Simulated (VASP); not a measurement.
# KSr3 (Fm-3m) in VASP: notebook, part 2 of 2

VASP 6.6.1. Earlier steps stand in the parts before.

### Step 3. Single point, r2SCAN

This run uses another cell than the first one, of 58.66 Å³/atom.

The input, POSCAR:

```
KSr3
1.0
    0.0000000000      4.8953310000      4.8953310000
    4.8953310000      0.0000000000      4.8953310000
    4.8953310000      4.8953310000      0.0000000000
K Sr
1 3
Direct
    0.0000000000      0.0000000000      0.0000000000
    0.2500000000      0.2500000000      0.2500000000
    0.7500000000      0.7500000000      0.7500000000
    0.5000000000      0.5000000000      0.5000000000
```

The input, INCAR.step1:

```
PREC = Accurate
ENCUT = 520
ISMEAR = -1
SIGMA = 0.1
LREAL = F
LASPH = T
NELM = 60
NBANDS = 28
GGA = PE
ALGO = Normal
EDIFF = 1E-4
LWAVE = T
LCHARG = F
```

The input, INCAR.step2:

```
PREC = Accurate
ENCUT = 520
EDIFF = 1E-6
ISMEAR = -1
SIGMA = 0.1
LREAL = F
LASPH = T
NELM = 60
ALGO = Normal
ISIF = 2
LWAVE = F
LCHARG = T
METAGGA = R2SCAN
LMIXTAU = T
LELF = T
LVHAR = T
NBANDS = 28
ISTART = 1
```

The input, KPOINTS:

```
regular mesh
0
Gamma
  4 4 4
```

Potentials or basis: VASP PAW PBE potentials, release 64 (K_sv, Sr_sv).

Launch:

```
cat potpaw_PBE.64/K_sv/POTCAR potpaw_PBE.64/Sr_sv/POTCAR > POTCAR
cp INCAR.step1 INCAR
mpirun -np 1 vasp_std > vasp.out
cp INCAR.step2 INCAR
mpirun -np 1 vasp_std > vasp.out
```

OUTCAR:

```text
PREC = Accurate
   ENCUT = 520
   EDIFF = 1E-6
   ISMEAR = -1
   LREAL = F
   LASPH = T
   NELM = 60
   ISIF = 2
   METAGGA = R2SCAN
   ISTART = 1

 ion  position               nearest neighbor table
   1  0.000  0.000  0.000-   2 4.24   3 4.24   3 4.24   3 4.24   3 4.24   2 4.24   2 4.24   2 4.24

   2  0.250  0.250  0.250-   1 4.24   4 4.24   1 4.24   1 4.24   1 4.24   4 4.24   4 4.24   4 4.24
                             3 4.90   3 4.90   3 4.90   3 4.90   3 4.90   3 4.90
   3  0.750  0.750  0.750-   1 4.24   4 4.24   4 4.24   4 4.24   4 4.24   1 4.24   1 4.24   1 4.24
                             2 4.90   2 4.90   2 4.90   2 4.90   2 4.90   2 4.90
   4  0.500  0.500  0.500-   2 4.24   3 4.24   2 4.24   2 4.24   2 4.24   3 4.24   3 4.24   3 4.24

  LATTYP: Found a face centered cubic cell.
 ALAT       =     9.7906620000

  Lattice vectors:

 A1 = (   0.0000000000,   4.8953310000,   4.8953310000)
 A2 = (   4.8953310000,   0.0000000000,   4.8953310000)
 A3 = (   4.8953310000,   4.8953310000,   0.0000000000)

Analysis of symmetry for initial positions (statically):
=====================================================================
 Subroutine PRICEL returns:
[... 159 lines left out ...]

 val. band max:        1.0847058175   @ k =   0.2500   0.2500   0.0000
 cond. band min:       1.2882875277   @ k =  -0.2500   0.2500   0.0000
 fundamental gap:      0.2035817102
 Fermi energy:         1.1661950362

 k-point     1 :       0.0000    0.0000    0.0000
  band No.  band energies     occupation
      1     -37.2579      2.00000
      2     -37.2554      2.00000
      3     -37.1059      2.00000
      4     -31.6196      2.00000
      5     -18.6070      2.00000
      6     -18.6070      2.00000
[... 237 lines left out ...]
     27       3.1591      0.00000
     28       3.8200      0.00000

------------------------ aborting loop because EDIFF is reached ----------------------------------------

  FORCE on cell =-STRESS in cart. coord.  units (eV):
  Direction    XX          YY          ZZ          XY          YZ          ZX
  --------------------------------------------------------------------------------------
  -------------------------------------------------------------------------------------
  Total        0.2623693      0.2623693      0.2623693     -0.0000000      0.0000000     -0.0000000
  in kB        1.7916265      1.7916265      1.7916265     -0.0000000      0.0000000     -0.0000000
  external PRESSURE =       1.7916265 kB  Pullay stress =       0.0000000 kB

 VOLUME and BASIS-vectors are now :
 -----------------------------------------------------------------------------
  energy-cutoff  :      520.00
  volume of cell :      234.63
      direct lattice vectors                 reciprocal lattice vectors
     0.000000000  4.895331000  4.895331000    -0.102138139  0.102138139  0.102138139
     4.895331000  0.000000000  4.895331000     0.102138139 -0.102138139  0.102138139
     4.895331000  4.895331000  0.000000000     0.102138139  0.102138139 -0.102138139

 POSITION                                       TOTAL-FORCE (eV/Angst)
 -----------------------------------------------------------------------------------
      0.00000      0.00000      0.00000        -0.000000      0.000000      0.000000
      2.44767      2.44767      2.44767        -0.000000     -0.000000      0.000000
      7.34300      7.34300      7.34300         0.000000      0.000000     -0.000000
      4.89533      4.89533      4.89533        -0.000000      0.000000      0.000000
 -----------------------------------------------------------------------------------
    total drift:                                0.000000      0.000000     -0.000000

  FREE ENERGIE OF THE ION-ELECTRON SYSTEM (eV)
  ---------------------------------------------------
  free  energy   TOTEN  =       -50.9091971559 eV

  energy  without entropy=      -50.7517871617  energy(sigma->0) =      -50.83049216
```

It took 13 min on 1 thread of Intel Xeon 8259CL, shared host; peak memory 0.44 GiB.

Results:

```yaml
Free_energy: -50.9092 eV
Pressure: 0.2 GPa
Band_gap_on_the_k_mesh: zero (an odd number of electrons rules out a gap without spin polarisation)
```

Caveat: the PAW data sets were made with another functional, which shifts forces and pressure a little.

### Step 4. Single point, r2SCAN

This run uses another cell than the first one, of 60.22 Å³/atom.

The input, POSCAR:

```
KSr3
1.0
    0.0000000000      4.9384638921      4.9384638921
    4.9384638921      0.0000000000      4.9384638921
    4.9384638921      4.9384638921      0.0000000000
K Sr
1 3
Direct
    0.0000000000      0.0000000000      0.0000000000
    0.2500000000      0.2500000000      0.2500000000
    0.7500000000      0.7500000000      0.7500000000
    0.5000000000      0.5000000000      0.5000000000
```

The input, INCAR.step1:

```
PREC = Accurate
ENCUT = 520
ISMEAR = -1
SIGMA = 0.1
LREAL = False
LASPH = True
NELM = 80
NBANDS = 28
GGA = PE
ALGO = Normal
EDIFF = 1E-4
LWAVE = True
LCHARG = False
```

The input, INCAR.step2:

```
PREC = Accurate
ENCUT = 520
EDIFF = 1E-6
ISMEAR = -1
SIGMA = 0.1
LREAL = False
LASPH = True
NELM = 80
ALGO = Normal
ISIF = 2
LWAVE = False
LCHARG = True
METAGGA = R2SCAN
LMIXTAU = True
LELF = True
LVHAR = True
NBANDS = 28
ISTART = 1
```

The input, KPOINTS:

```
Automatic mesh
0
Gamma
  4 4 4
```

Launch:

```
cat potpaw_PBE.64/K_sv/POTCAR potpaw_PBE.64/Sr_sv/POTCAR > POTCAR
cp INCAR.step1 INCAR
mpirun -np 1 vasp_std > vasp.out
cp INCAR.step2 INCAR
mpirun -np 1 vasp_std > vasp.out
```

Wall time 10 min (1 thread of Intel Xeon 8259CL, shared host); peak memory 0.44 GiB.

The run converged. Its results:

```yaml
Free_energy: -50.9117 eV
Pressure: -0.1 GPa
Band_gap_on_the_k_mesh: zero (an odd number of electrons rules out a gap without spin polarisation)
```

Levels at points of the mesh, in eV from the Fermi level:
```tsv
k point	band 15	band 16	band 17	band 18	band 19	band 20	band 21	band 22	band 23	band 24
(0.00, 0.00, 0.00)	-15.54	-15.54	-3.50	0.25	0.25	0.46	0.46	0.46	0.61	0.61
(0.50, 0.00, 0.00)	-15.54	-15.54	-2.25	-1.90	0.28	0.28	0.39	0.39	0.63	1.33
(0.50, 0.50, 0.00)	-15.54	-15.54	-1.77	-1.60	-0.74	-0.49	0.16	0.16	1.32	1.51
```

Caveat: the PAW data sets were made with another functional, which shifts forces and pressure a little.

### Step 5. Summary

| cell | gap on the mesh (eV) | pressure (GPa) |
| --- | --- | --- |
| a = 6.861 Å, angles 60.0°, 4 atoms | none | 0.5 |
| a = 6.923 Å, angles 60.0°, 4 atoms | none | 0.2 |
| a = 6.984 Å, angles 60.0°, 4 atoms | none | -0.1 |

Alike in all rows: task single point; level r2SCAN; potentials or basis VASP PAW PBE potentials, release 64 (K_sv, Sr_sv); no spin polarisation; k mesh 4 × 4 × 4; cutoff (eV) 520; smearing fermi-dirac 0.1 eV.

Caveats: the PAW data sets were made with another functional, which shifts forces and pressure a little.

Absolute energies hang on the potentials; compare differences alone.
